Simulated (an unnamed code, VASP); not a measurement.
## CoAs3 in two plane-wave programs

One calculation is typed for both programs; each brings its own data sets. How far apart do they land? The two relaxations start from unlike cells of this crystal (the structure described is the unnamed code's start), so only their ends are compared.

Calculated with the unnamed code; plane waves, with VASP 6.6.1 beside it; LDA and PBE.

### 1. The starting structure

The structure is cubic, space group Im-3 (No. 204). The conventional cell has a = 8.195 Å, b = 8.195 Å, c = 8.195 Å, α = 90.00°, β = 90.00°, γ = 90.00°. Nearest to Co lie 6 As at 2.33 Å. As has 2 Co at 2.33 Å and 2 As at 2.46 to 2.57 Å nearest. Farther neighbours are not listed.

### 2. The unnamed code: relaxation of cell and atoms, LDA

The unnamed code runs on its default PAW (the set named soft_2) files.

The relaxed volume is the usual yardstick between codes: in a stiff, nearly cubic crystal its relative difference is about their pressure difference at one cell divided by the bulk modulus.

File input.yaml:

```yaml
crystal:
  lattice:
    - [-4.0975, 4.0975, 4.0975]
    - [4.0975, -4.0975, 4.0975]
    - [4.0975, 4.0975, -4.0975]
  atoms:
    - { symbol: Co, position: [0.5, 0.5, 0.5] }
    - { symbol: Co, position: [0.0, 0.0, 0.5] }
    - { symbol: Co, position: [0.5, 0.0, 0.0] }
    - { symbol: Co, position: [0.0, 0.5, 0.0] }
    - { symbol: As, position: [0.4934, 0.1503, 0.3431] }
    - { symbol: As, position: [0.8072, 0.1503, 0.6569] }
    - { symbol: As, position: [0.5066, 0.8497, 0.6569] }
    - { symbol: As, position: [0.1928, 0.8497, 0.3431] }
    - { symbol: As, position: [0.3431, 0.4934, 0.1503] }
    - { symbol: As, position: [0.6569, 0.8072, 0.1503] }
    - { symbol: As, position: [0.6569, 0.5066, 0.8497] }
    - { symbol: As, position: [0.3431, 0.1928, 0.8497] }
    - { symbol: As, position: [0.1503, 0.3431, 0.4934] }
    - { symbol: As, position: [0.1503, 0.6569, 0.8072] }
    - { symbol: As, position: [0.8497, 0.6569, 0.5066] }
    - { symbol: As, position: [0.8497, 0.3431, 0.1928] }
kpoints:
  mp_grid: { grid: [6, 6, 6] }
hamiltonian:
  xc: lda
scf:
  occupations: { method: gaussian, width: 0.1 }
output:
  forces: true
  stress: true
  eigenvalues: true
relax:
  adjacent_minimum: "off"
  f_tol: 0.005
  max_steps: 60
  cell: { stress_tol: 0.03 }
```

Run with:

```console
$ dft run input.yaml --threads 8 --pin off --max-ram 16384MiB --backend cpu --events-out ev --progress --plain --runs-dir out
```

Numbers of over 12 decimals in the logs are rounded to 6 here.

Output:

```text
Engine: dft, aarch64-unknown-linux-gnu
Pseudopotentials: kind: paw
Pseudopotential: Co, paw, valence charge 17, recommended cutoff 420 eV (normal), Co.paw
Pseudopotential: As, paw, valence charge 15, recommended cutoff 420 eV (normal), As.paw
Functional definition: SPW92
  exchange = slater_x
  correlation = pw_c
Crystal: 16 atoms, lattice volume = 275.180 Å³
Basis set: ecut = 420 eV, 5425 PW (Γ)
Bands: 149, of which v1, the nominal top of the filled ones, is band 124 counted from 1 (123 counted from 0)
Symmetry: 24 space group operations
Space group: Im-3 (ITA 204), of the structure as read, at distance tolerance 6.5e-5 Å
k-points: 18 of 216
Non-local potential: Co, projectors of the file, l = 0: 3, l = 1: 2, l = 2: 3, l = 3: 1
Non-local potential: As, projectors of the file, l = 0: 2, l = 1: 2, l = 2: 3, l = 3: 1
PAW form: soft (Blöchl's): semilocal exchange-correlation on the pseudo side does not see the compensation charge
PAW frozen core: Co, regenerated for the run's functional, and the local potential with it (the file was generated under x = pbe(κ = 0.804, μ = 0.219515), c = pbe(β = 0.066725))
PAW frozen core: As, regenerated for the run's functional, and the local potential with it (the file was generated under x = pbe(κ = 0.804, μ = 0.219515), c = pbe(β = 0.066725))
PAW one-centre angular grid: Co, 590 points (default); XC on 64 Gauss nodes
PAW one-centre angular grid: As, 590 points (default); XC on 64 Gauss nodes
Initial density: superposition of atomic densities (neutral atoms: chi_scale 0, normalization atom), corrected by the library's trained network
Initial wavefunctions: pseudopotential atomic-orbital guess
Functional: x = slater, c = lda
SCF iter   1: F=—  HF=-77541.062789 eV  |F-HF|=—  |Δ(HF+E_count)|=         —  Δρ=1.10e-2  dr2=1.86e-1  ethr=1.77e-3  ⟨swp⟩=5.6  Hψ=9148  notcnv=0  defer=32
preconditioner: auto → Resta (q_TF=auto, 2.681 Å⁻¹)  ε∞=7.7  [insulator: Δε(μ)=0.508 eV  Ē_g=8.461 eV  σ=0.100 eV  W_gap=0.81  n_scr=86 (ndim 8)  ℏωp=21.9 eV  f_vac=0.049  D(μ)=0.26/eV (n_scr^D=0)  ε∞_Penn≈7.7]
SCF iter   2: F=—  HF=-77541.110383 eV  |F-HF|=—  |Δ(HF+E_count)|=   4.76e-2  Δρ=2.03e-2  dr2=8.94e-1  ethr=7.51e-5  ⟨swp⟩=2.0  Hψ=5465  notcnv=0  defer=304
SCF iter   3: F=—  HF=-77541.039837 eV  |F-HF|=—  |Δ(HF+E_count)|=   7.05e-2  Δρ=3.89e-3  dr2=2.25e-2  ethr=7.51e-5  ⟨swp⟩=2.2  Hψ=3370  notcnv=0  defer=304
SCF iter   4: F=—  HF=-77541.036047 eV  |F-HF|=—  |Δ(HF+E_count)|=   3.79e-3  Δρ=6.35e-4  dr2=8.19e-4  ethr=9.06e-6  ⟨swp⟩=1.9  Hψ=2827  notcnv=0  defer=300
SCF iter   5: F=—  HF=-77541.035651 eV  |F-HF|=—  |Δ(HF+E_count)|=   3.96e-4  Δρ=1.44e-4  dr2=4.45e-5  ethr=3.30e-7  ⟨swp⟩=3.0  Hψ=4911  notcnv=0  defer=300
SCF iter   6: F=—  HF=-77541.035499 eV  |F-HF|=—  |Δ(HF+E_count)|=   1.52e-4  Δρ=1.63e-4  dr2=5.52e-5  ethr=1.80e-8  ⟨swp⟩=2.0  Hψ=4533  notcnv=0  defer=147
SCF iter   7: F=—  HF=-77541.035495 eV  |F-HF|=—  |Δ(HF+E_count)|=   3.91e-6  Δρ=1.78e-5  dr2=7.45e-7  ethr=1.80e-8  ⟨swp⟩=2.0  Hψ=2845  notcnv=0  defer=147
SCF iter   8: F=—  HF=-77541.035495 eV  |F-HF|=—  |Δ(HF+E_count)|=   1.02e-7  Δρ=1.38e-5  dr2=4.15e-7  ethr=4.03e-11  ⟨swp⟩=9.2  Hψ=12578  notcnv=0
SCF iter   9: F=-77541.035495 eV  HF=-77541.035495 eV  |F-HF|=6.32e-8  |Δ(HF+E_count)|=   1.59e-8  Δρ=6.09e-6  dr2=8.38e-8  ethr=4.03e-11  ⟨swp⟩=3.0  Hψ=8609  notcnv=0
SCF 1 converged in 9 iterations: F = -77541.035495 eV  dr2 = 8.38e-8
  greatest PAW one-centre occupation: 1.001 electrons in one spin orbital (limit 2), on the Co atom at site 1 (counted from 0), in its partial waves of l = 1
relax step   1: F+E_penalty+E_count = -77541.03549493 eV  Δ(F+E_penalty+E_count) = +0.000e0 eV  max|allowed force component| = 3.285e-1 eV/Å  Δτ_max = 0.0000 Å  P = -4.756 GPa  Ω = 275.180 Å³  (9 SCF iters, dr2 threshold 1.00e-7 eV, accepted)
Crystal: 16 atoms, lattice volume = 266.314 Å³
Basis set: ecut = 420 eV, 5233 PW (Γ)
Initial density: handed on by an earlier stage of this run
Initial wavefunctions: those handed on with the density
iter 1 solved again at ethr=7.53e-5 eV; its pass at ethr=3.10e-3 eV (dr2=1.87e-1 eV) is discarded
SCF iter   1: F=—  HF=-77541.284556 eV  |F-HF|=—  |Δ(HF+E_count)|=         —  Δρ=7.24e-3  dr2=1.82e-1  ethr=7.53e-5  ⟨swp⟩=1.8  Hψ=10515  notcnv=0
preconditioner: auto → Resta (q_TF=auto, 2.696 Å⁻¹)  ε∞=7.6  [insulator: Δε(μ)=0.592 eV  Ē_g=8.683 eV  σ=0.100 eV  W_gap=0.87  n_scr=86 (ndim 8)  ℏωp=22.3 eV  f_vac=0.045  D(μ)=0.29/eV (n_scr^D=0)  ε∞_Penn≈7.6]
SCF iter   2: F=—  HF=-77541.307487 eV  |F-HF|=—  |Δ(HF+E_count)|=   2.29e-2  Δρ=1.67e-2  dr2=4.75e-1  ethr=7.32e-5  ⟨swp⟩=2.0  Hψ=3688  notcnv=0  recentre
SCF iter   3: F=—  HF=-77541.269438 eV  |F-HF|=—  |Δ(HF+E_count)|=   3.80e-2  Δρ=2.81e-3  dr2=3.79e-2  ethr=7.32e-5  ⟨swp⟩=2.0  Hψ=3626  notcnv=0  defer=27
[...]
--- Forces (eV/Å), atoms counted from 1 ---
  atom   1  Co     0.00000000    -0.00000000    -0.00000000
  atom   2  Co     0.00000000    -0.00000000    -0.00000000
  atom   3  Co     0.00000000    -0.00000000     0.00000000
  atom   4  Co     0.00000000     0.00000000     0.00000000
  atom   5  As    -0.00000000     0.00030308     0.00002252
  atom   6  As     0.00000000    -0.00030308     0.00002252
  atom   7  As     0.00000000    -0.00030308    -0.00002252
  atom   8  As    -0.00000000     0.00030308    -0.00002252
  atom   9  As     0.00002252     0.00000000     0.00030308
  atom  10  As     0.00002252     0.00000000    -0.00030308
  atom  11  As    -0.00002252     0.00000000    -0.00030308
  atom  12  As    -0.00002252     0.00000000     0.00030308
  atom  13  As     0.00030308     0.00002252     0.00000000
  atom  14  As    -0.00030308     0.00002252     0.00000000
  atom  15  As    -0.00030308    -0.00002252     0.00000000
  atom  16  As     0.00030308    -0.00002252    -0.00000000
  max |Σ_I F_I| component: 1.88e-18 eV/Å
--- Stress (GPa, compression-positive) ---
       -0.023536      -0.000000       0.000000
       -0.000000      -0.023536       0.000000
        0.000000      -0.000000      -0.023536
  P = ⅓ Tr σ = -0.0235 GPa (-0.235 kbar)
--- Band table (eV; the first three rows and the last of 18) ---
  k-point 0: bands = [... 120 lower, 12.3231, 12.3231, 12.5473, 13.6839, 13.6928, 13.6928, 13.6928, 13.9870, ... 21 higher]
  k-point 1: bands = [... 120 lower, 12.2334, 12.3445, 12.5088, 13.0237, 13.7725, 13.9380, 14.0812, 14.2565, ... 21 higher]
  k-point 2: bands = [... 120 lower, 12.2171, 12.3881, 12.4577, 12.5661, 13.7770, 14.1501, 14.5359, 14.5639, ... 21 higher]
  k-point 17: bands = [... 120 lower, 11.6864, 11.8601, 11.8601, 11.8601, 13.9950, 13.9950, 13.9950, 14.0724, ... 21 higher]
--- Relaxed structure (4 steps of the walk, 4 accepted, 1 SCFs on fresh bases) ---
  F+E_penalty+E_count = -77541.27125375 eV   max|allowed force component| = 3.031e-4 eV/Å   (the final SCF, on the basis selected at the relaxed cell)
  cell:  # Å, volume = 264.6796 Å³
    - [-4.044705, 4.044705, 4.044705]
    - [4.044705, -4.044705, 4.044705]
    - [4.044705, 4.044705, -4.044705]
  atoms:
    - { symbol: Co, position: [0.5, 0.5, 0.5] }
    - { symbol: Co, position: [0.0, 0.0, 0.5] }
    - { symbol: Co, position: [0.5, 0.0, 0.0] }
    - { symbol: Co, position: [0.0, 0.5, 0.0] }
    - { symbol: As, position: [0.492935, 0.152474, 0.340461] }
    - { symbol: As, position: [0.812013, 0.152474, 0.659539] }
    - { symbol: As, position: [0.507065, 0.847526, 0.659539] }
    - { symbol: As, position: [0.187987, 0.847526, 0.340461] }
    - { symbol: As, position: [0.340461, 0.492935, 0.152474] }
    - { symbol: As, position: [0.659539, 0.812013, 0.152474] }
    - { symbol: As, position: [0.659539, 0.507065, 0.847526] }
    - { symbol: As, position: [0.340461, 0.187987, 0.847526] }
    - { symbol: As, position: [0.152474, 0.340461, 0.492935] }
    - { symbol: As, position: [0.152474, 0.659539, 0.812013] }
    - { symbol: As, position: [0.847526, 0.659539, 0.507065] }
    - { symbol: As, position: [0.847526, 0.340461, 0.187987] }
```

Wall time 45 s (8 threads of Arm Neoverse V1, shared host); peak memory 2 GiB.

In the SCF lines HF is the Harris–Foulkes energy and dr2 the Hartree energy of the density residual, in eV; the loop may stop once dr2 is under the threshold and the program's other checks hold. Hψ counts applications of the Hamiltonian.

(Continued in part 2 of 3.)

[Lines on the potential files, build, host, timing and source positions are cut from VASP's logs without a mark.]

[Logs are printed without paths, hosts, clocks, repeated set-up lines and the standing remarks that a program may print on its own settings, such as how far it seeks lower states.]

[Hosts, paths, dates, database ids (printed as entryN), source tags and the programs' standing remarks are cut or masked in the printed files.]

[VASP runs that did not converge can be left out without a line of their own.]
